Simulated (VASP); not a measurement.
Input of a VASP 6.6.1 run:

Contents of POSCAR:

```
AgSbSeS
1.0
    3.8450015427      0.0000000000      0.0000000000
    0.0000000000      3.8450015427      0.0000000000
    0.0000000000      0.0000000000      5.6234181424
Ag Sb Se S
1 1 1 1
Direct
    0.0000000000      0.0000000000      0.0000000000
    0.5000000000      0.5000000000      0.5000000000
    0.5000000000      0.5000000000      0.0000000000
    0.0000000000      0.0000000000      0.5000000000
```

INCAR.step1

```
SYSTEM = AgSbSeS
ALGO = Normal
EDIFF = 1E-4
ENCUT = 520
GGA = PE
ISMEAR = -1
LASPH = .TRUE.
LCHARG = .FALSE.
LREAL = .FALSE.
LWAVE = .TRUE.
NBANDS = 22
NELM = 60
PREC = Accurate
SIGMA = 0.1
```

Contents of INCAR.step2:

```
SYSTEM = AgSbSeS
ALGO = Normal
EDIFF = 1E-6
ENCUT = 520
ISIF = 2
ISMEAR = -1
ISTART = 1
LASPH = .TRUE.
LCHARG = .FALSE.
LMIXTAU = .TRUE.
LREAL = .FALSE.
LWAVE = .FALSE.
METAGGA = R2SCAN
NBANDS = 22
NELM = 60
PREC = Accurate
SIGMA = 0.1
```

File KPOINTS:

```
k-points
0
G
  6 6 4
  0 0 0
```

Potentials or basis: VASP PAW PBE potentials, release 64 (Ag, Sb, Se, S).

Run with:

```console
$ cat potpaw_PBE.64/Ag/POTCAR potpaw_PBE.64/Sb/POTCAR potpaw_PBE.64/Se/POTCAR potpaw_PBE.64/S/POTCAR > POTCAR
$ cp INCAR.step1 INCAR
$ mpirun -np 1 vasp_std > vasp.out
$ cp INCAR.step2 INCAR
$ mpirun -np 1 vasp_std > vasp.out
```

Question: What does it give for the band gap on the k mesh?

Answer: Zero (bands 14 and 15 overlap by 0.31 eV).

Question: What does it give for the pressure?

Answer: 5.4 GPa.

Stress tensor (GPa, compression positive):
```
5.08 0.00 0.00
0.00 5.08 0.00
0.00 0.00 6.02
```

Caveat: the cell stands under pressure; semilocal functionals underestimate gaps, and a narrow one can read as zero; the PAW data sets were made with another functional, which shifts forces and pressure a little; spin-orbit coupling is left out, which moves the levels of the heavy elements.

Cost: the r2SCAN single point behind this (4 atoms in its input) needed 2.3 min on one MPI rank of Intel Xeon Platinum 8488C (Sapphire Rapids). The host was shared with other jobs, which can slow a run.
